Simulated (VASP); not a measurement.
# Li2VP2O8 (P2_1) in VASP: electric field gradients with PBEsol+U

Aim: the electric field gradients of Li2VP2O8 with PBEsol+U.

Everything below comes from runs of VASP 6.6.1. Logs are shortened: lines on timing, memory, paths and dates and some standing lists are left out, and cuts for length are marked.

## (1) The cell of the first run

The structure is monoclinic, space group P2_1 (No. 4). Conventional cell: a = 5.047 Å, b = 8.343 Å, c = 7.004 Å, α = 90.00°, β = 98.20°, γ = 90.00°. V (site symmetry 1) has 6 O at 1.80 to 2.06 Å within 2.4 Å. Within 2.0 Å of P (site symmetry 1) lie 4 O at 1.50 to 1.59 Å. P (site symmetry 1) has 4 O at 1.50 to 1.58 Å within 2.0 Å. Within 2.1 Å of O (site symmetry 1) lie 1 P at 1.58 Å and 1 V at 1.90 Å. O (site symmetry 1) has 1 P at 1.59 Å and 1 V at 1.80 Å within 2.1 Å. Within 2.1 Å of O (site symmetry 1) lie 1 P at 1.56 Å and 1 V at 2.00 Å. O (site symmetry 1) has 1 P at 1.55 Å and 1 Li at 1.99 Å and 1 V at 2.03 Å within 2.1 Å. Within 2.1 Å of O (site symmetry 1) lie 1 P at 1.55 Å and 1 V at 1.96 Å.

## (2) Electric field gradients, PBEsol+U, collinear spin, ferromagnetic start

INCAR

```
PREC = Accurate
ENCUT = 520
EDIFF = 1E-8
ISMEAR = -1
SIGMA = 0.02
LREAL = Auto
LASPH = True
NELM = 150
ALGO = Normal
ISIF = 2
LWAVE = False
LCHARG = False
ISPIN = 2
MAGMOM = 1 1 0 0 0 0 0 0 0 0 0 0 0 0 0 0 0 0 0 0 0 0 0 0 0 0
LORBIT = 11
LMAXMIX = 4
LDAU = True
LDAUTYPE = 2
LDAUL = 2 -1 -1 -1
LDAUU = 3.25 0 0 0
LDAUJ = 0 0 0 0
LDAUPRINT = 1
GGA = PS
LEFG = True
NBANDS = 100
KPAR = 4
```

KPOINTS

```
Automatic mesh
0
Gamma
  4 3 3
```

POSCAR

```
Li2VP2O8
1.0
    5.0467490000      0.0000000000      0.0000000000
    0.0000000000      8.3425130000      0.0000000000
   -0.9995220000      0.0000000000      6.9323070000
V P O Li
2 4 16 4
Direct
    0.2448160226      0.5024575088      0.7406064553
    0.7551839774      0.0024575088      0.2593935447
    0.6861323297      0.6805849515      0.5238213692
    0.1978927660      0.8220329842      0.0242968574
    0.3138676703      0.1805849515      0.4761786308
    0.8021072340      0.3220329842      0.9757031426
    0.4911952360      0.8748412162      0.1111147830
    0.5088047640      0.3748412162      0.8888852170
    0.0250883684      0.1081461066      0.4032351320
    0.9749116316      0.6081461066      0.5967648680
    0.2189797120      0.6411702451      0.9708805778
    0.7810202880      0.1411702451      0.0291194222
    0.7236883882      0.8628074910      0.4931375407
    0.4753068838      0.1534865928      0.3063599450
    0.2763116118      0.3628074910      0.5068624593
    0.8983000523      0.4312054081      0.1422737610
    0.4366773403      0.1006906266      0.6594867230
    0.5633226597      0.6006906266      0.3405132770
    0.0081978549      0.8277669643      0.1820271308
    0.9918021451      0.3277669643      0.8179728692
    0.5246931162      0.6534865928      0.6936400550
    0.1016999477      0.9312054081      0.8577262390
    0.2787062618      0.1443883117      0.8806763655
    0.7212937382      0.6443883117      0.1193236345
    0.7614381044      0.9925805932      0.7331810320
    0.2385618956      0.4925805932      0.2668189680
```

Potentials or basis: VASP PAW PBE potentials, release 64 (V_sv, P, O, Li_sv).

Command:

```bash
> cat potpaw_PBE.64/V_sv/POTCAR potpaw_PBE.64/P/POTCAR potpaw_PBE.64/O/POTCAR potpaw_PBE.64/Li_sv/POTCAR > POTCAR
> mpirun -np 4 vasp_std > vasp.out
```

OUTCAR:

```text
PREC = Accurate
   ENCUT = 520
   EDIFF = 1E-8
   ISMEAR = -1
   LREAL = Auto
   LASPH = True
   NELM = 150
   ISIF = 2
   ISPIN = 2
   LORBIT = 11
   GGA = PS

 ion  position               nearest neighbor table
   1  0.245  0.502  0.741-  10 1.80   8 1.90  21 1.96  11 2.00  15 2.03  20 2.06
   2  0.755  0.002  0.259-   9 1.80   7 1.90  14 1.96  12 2.00  13 2.03  19 2.06
   3  0.686  0.681  0.524-  18 1.50  13 1.55  21 1.55  10 1.59
   4  0.198  0.822  0.024-  22 1.50  11 1.56  19 1.56   7 1.58
   5  0.314  0.181  0.476-  17 1.50  15 1.55  14 1.55   9 1.59
   6  0.802  0.322  0.976-  16 1.50  12 1.56  20 1.56   8 1.58
   7  0.491  0.875  0.111-   4 1.58   2 1.90  24 2.24
   8  0.509  0.375  0.889-   6 1.58   1 1.90  23 2.24
   9  0.025  0.108  0.403-   5 1.59   2 1.80
  10  0.975  0.608  0.597-   3 1.59   1 1.80
  11  0.219  0.641  0.971-   4 1.56   1 2.00
  12  0.781  0.141  0.029-   6 1.56   2 2.00
  13  0.724  0.863  0.493-   3 1.55  25 1.99   2 2.03
  14  0.475  0.153  0.306-   5 1.55   2 1.96
  15  0.276  0.363  0.507-   5 1.55  26 1.99   1 2.03
  16  0.898  0.431  0.142-   6 1.50  26 1.88  24 1.99
  17  0.437  0.101  0.659-   5 1.50  23 1.88  25 1.88
  18  0.563  0.601  0.341-   3 1.50  24 1.88  26 1.88
  19  0.008  0.828  0.182-   4 1.56   2 2.06  24 2.11
  20  0.992  0.328  0.818-   6 1.56   1 2.06  23 2.11
  21  0.525  0.653  0.694-   3 1.55   1 1.96
  22  0.102  0.931  0.858-   4 1.50  25 1.88  23 1.99
  23  0.279  0.144  0.881-  17 1.88  22 1.99  20 2.11   8 2.24
  24  0.721  0.644  0.119-  18 1.88  16 1.99  19 2.11   7 2.24
  25  0.761  0.993  0.733-  17 1.88  22 1.88  13 1.99
  26  0.239  0.493  0.267-  18 1.88  16 1.88  15 1.99

  LATTYP: Found a simple monoclinic cell.
 ALAT       =     5.0467490000
 B/A-ratio  =     1.6530469417
 C/A-ratio  =     1.3878228287
 COS(beta)  =    -0.1427074431

  Lattice vectors:

 A1 = (   5.0467490000,   0.0000000000,   0.0000000000)
 A2 = (   0.0000000000,   8.3425130000,   0.0000000000)
 A3 = (  -0.9995220000,   0.0000000000,   6.9323070000)

Analysis of symmetry for initial positions (statically):
=====================================================================
 Subroutine PRICEL returns:
 Original cell was already a primitive cell.

 Routine SETGRP: Setting up the symmetry group for a
 simple monoclinic supercell.

 Subroutine GETGRP returns: Found  2 space group operations
[... 2896 lines left out ...]

 POSITION                                       TOTAL-FORCE (eV/Angst)
 -----------------------------------------------------------------------------------
      0.49527      4.19176      5.13411         0.097487     -0.172466      0.099657
      3.55195      0.02050      1.79820        -0.097487     -0.172466     -0.099657
      2.93917      5.67779      3.63129         0.070442     -0.028184      0.002357
      0.97443      6.85782      0.16843         0.027140      0.011728     -0.025608
      1.10806      1.50653      3.30102        -0.070442     -0.028184     -0.002357
      3.07280      2.68656      6.76387        -0.027140      0.011728      0.025608
[... 18 lines left out ...]
      3.10996      8.28062      5.08264        -0.009678      0.009323     -0.004444
      0.93727      4.10936      1.84967         0.009678      0.009323      0.004444
 -----------------------------------------------------------------------------------
    total drift:                                0.000000     -0.008229     -0.000002

  FREE ENERGIE OF THE ION-ELECTRON SYSTEM (eV)
  ---------------------------------------------------
  free  energy   TOTEN  =      -188.9475890610 eV

  energy  without entropy=     -188.9475890610  energy(sigma->0) =     -188.94758906

 Electric field gradients (V/A^2)
---------------------------------------------------------------------
 ion       V_xx      V_yy      V_zz      V_xy      V_xz      V_yz
---------------------------------------------------------------------
   1      10.055   -12.675     2.620   -10.489     6.115    -1.416
   2      10.055   -12.675     2.620    10.489     6.115     1.416
   3      27.574    -2.701   -24.873   -20.410    -1.652   -11.518
   4      18.433    -6.283   -12.150    13.770     3.029    21.280
   5      27.574    -2.701   -24.873    20.410    -1.652    11.518
   6      18.433    -6.283   -12.150   -13.770     3.029   -21.280
[... 18 lines left out ...]
  25      -0.629     0.844    -0.215     1.407    -1.164    -0.668
  26      -0.629     0.844    -0.215    -1.407    -1.164     0.668
---------------------------------------------------------------------

 Electric field gradients after diagonalization (V/A^2)
 (convention: |V_zz| > |V_xx| > |V_yy|)
----------------------------------------------------------------------
 ion       V_xx      V_yy      V_zz     asymmetry (V_yy - V_xx)/ V_zz
----------------------------------------------------------------------
   1     -16.821    -0.047    16.868       0.994
   2     -16.821    -0.047    16.868       0.994
   3     -31.602    -6.472    38.074       0.660
   4      28.583     3.096   -31.679       0.805
   5     -31.602    -6.472    38.074       0.660
   6      28.583     3.096   -31.679       0.805
[... 18 lines left out ...]
  25      -1.827    -0.449     2.275       0.606
  26      -1.827    -0.449     2.275       0.606
----------------------------------------------------------------------

           NMR quadrupolar parameters

 Cq : quadrupolar parameter    Cq=e*Q*V_zz/h
 eta: asymmetry parameters     (V_yy - V_xx)/ V_zz
 Q  : nuclear electric quadrupole moment in mb (millibarn)
----------------------------------------------------------------------
 ion       Cq(MHz)       eta       Q (mb)
----------------------------------------------------------------------
   1       0.041       0.994       1.000
   2       0.041       0.994       1.000
   3       0.092       0.660       1.000
   4      -0.077       0.805       1.000
   5       0.092       0.660       1.000
   6      -0.077       0.805       1.000
[... 18 lines left out ...]
  25       0.006       0.606       1.000
  26       0.006       0.606       1.000
----------------------------------------------------------------------

 total charge

# of ion       s       p       d       tot
------------------------------------------
    1        2.263   6.311   2.713  11.287
    2        2.263   6.311   2.713  11.287
    3        0.910   1.507   0.000   2.417
    4        0.910   1.500   0.000   2.410
    5        0.910   1.507   0.000   2.417
    6        0.910   1.500   0.000   2.410
[... 18 lines left out ...]
   25        2.020   0.055   0.000   2.075
   26        2.020   0.055   0.000   2.075
--------------------------------------------------
tot         41.214  76.182   5.425 122.821

 magnetization (x)

# of ion       s       p       d       tot
------------------------------------------
    1        0.008   0.009   1.031   1.048
    2        0.008   0.009   1.031   1.048
    3        0.002   0.003   0.000   0.005
    4        0.001   0.002   0.000   0.003
    5        0.002   0.003   0.000   0.005
    6        0.001   0.002   0.000   0.003
[... 18 lines left out ...]
   25        0.000   0.000   0.000   0.000
   26        0.000   0.000   0.000   0.000
--------------------------------------------------
tot          0.014  -0.157   2.062   1.919
```

It took 5.8 min on 4 MPI ranks of Intel Xeon 6975P-C (Granite Rapids), shared host; peak memory 0.8 GiB.

Results:

| Item | Value |
| --- | --- |
| Free energy | -188.9476 eV |
| Largest force | 0.437 eV/Å |
| Band gap on the k mesh | 1.63 eV, indirect (least direct gap 1.64 eV) |
| Net moment | 2.00 μB per cell |
| Site moments | V +1.05; P +0.01, +0.00; O -0.02, -0.04, -0.00, -0.01; Li +0.00 μB |
| Valence electrons inside the program's atomic spheres | V 11.29; P 2.42, 2.41; O 5.15, 5.13, 5.14, 5.16, 5.18, 5.12; Li 2.07, 2.08 |

Forces in eV/Å, atoms in the order of the input:
```
V    0.097 -0.172  0.100
V   -0.097 -0.172 -0.100
P    0.070 -0.028  0.002
P    0.027  0.012 -0.026
P   -0.070 -0.028 -0.002
P   -0.027  0.012  0.026
O   -0.145 -0.110 -0.110
O    0.145 -0.110  0.110
O    0.306  0.224  0.218
O   -0.306  0.224 -0.218
O   -0.007  0.042  0.074
O    0.007  0.042 -0.074
O   -0.007 -0.021  0.048
O   -0.073  0.078  0.040
O    0.007 -0.021 -0.048
O   -0.005 -0.002 -0.002
O    0.018 -0.006 -0.008
O   -0.018 -0.006  0.008
O    0.032 -0.027  0.000
O   -0.032 -0.027  0.000
O    0.073  0.078 -0.040
O    0.005 -0.002  0.002
Li  -0.006  0.001  0.014
Li   0.006  0.001 -0.014
Li  -0.010  0.009 -0.004
Li   0.010  0.009  0.004
```

Levels at points of the mesh, in eV from the valence-band top:
Spin up:
| k point | band 76 | band 77 | band 78 | band 79 | band 80 | band 81 |
| --- | --- | --- | --- | --- | --- | --- |
| (0.00, 0.00, 0.00) | -0.35 | -0.29 | 0.00 | 1.64 | 1.66 | 1.72 |
| (0.50, 0.00, 0.00) | -0.48 | -0.10 | -0.06 | 1.81 | 1.89 | 2.04 |
Spin down:
```tsv
k point	band 73	band 74	band 75	band 76	band 77	band 78	band 79	band 80
(0.00, 0.00, 0.00)	-0.65	-0.63	-0.46	-0.31	2.37	2.41	2.49	2.65
(0.50, 0.00, 0.00)	-0.73	-0.68	-0.47	-0.45	2.56	2.61	2.75	2.75
```

Electric field gradients, principal values (V/Å²):
```tsv
atom	least	middle	greatest (by size)
1 V	-0.047	-16.821	16.868
2 V	-0.047	-16.821	16.868
3 P	-6.472	-31.602	38.074
4 P	3.096	28.583	-31.679
5 P	-6.472	-31.602	38.074
6 P	3.096	28.583	-31.679
7 O	-45.734	-48.602	94.335
8 O	-45.734	-48.602	94.335
9 O	-37.919	-49.200	87.119
10 O	-37.919	-49.200	87.119
11 O	-38.014	-61.046	99.059
12 O	-38.014	-61.046	99.059
13 O	-33.913	-65.091	99.003
14 O	-36.417	-55.318	91.735
15 O	-33.913	-65.091	99.003
16 O	-22.446	-53.871	76.317
17 O	-29.506	-48.779	78.286
18 O	-29.506	-48.779	78.286
19 O	-30.602	-61.057	91.659
20 O	-30.602	-61.057	91.659
21 O	-36.417	-55.318	91.735
22 O	-22.446	-53.871	76.317
23 Li	-0.344	-0.918	1.262
24 Li	-0.344	-0.918	1.262
25 Li	-0.449	-1.827	2.275
26 Li	-0.449	-1.827	2.275
```

Eigenvalues of the final occupation matrices:
```tsv
site	spin	trace	eigenvalues
site 1 d	1	1.89	0.18 0.20 0.25 0.33 0.94
site 1 d	2	0.86	0.06 0.13 0.14 0.23 0.29
site 2 d	1	1.89	0.18 0.20 0.25 0.33 0.94
site 2 d	2	0.86	0.06 0.13 0.14 0.23 0.29
```

Caveat: without QUAD_EFG the Cq values of the log hold for a quadrupole moment of 1 mb, not for the nuclei; the PAW data sets were made with another functional, which shifts forces and pressure a little.
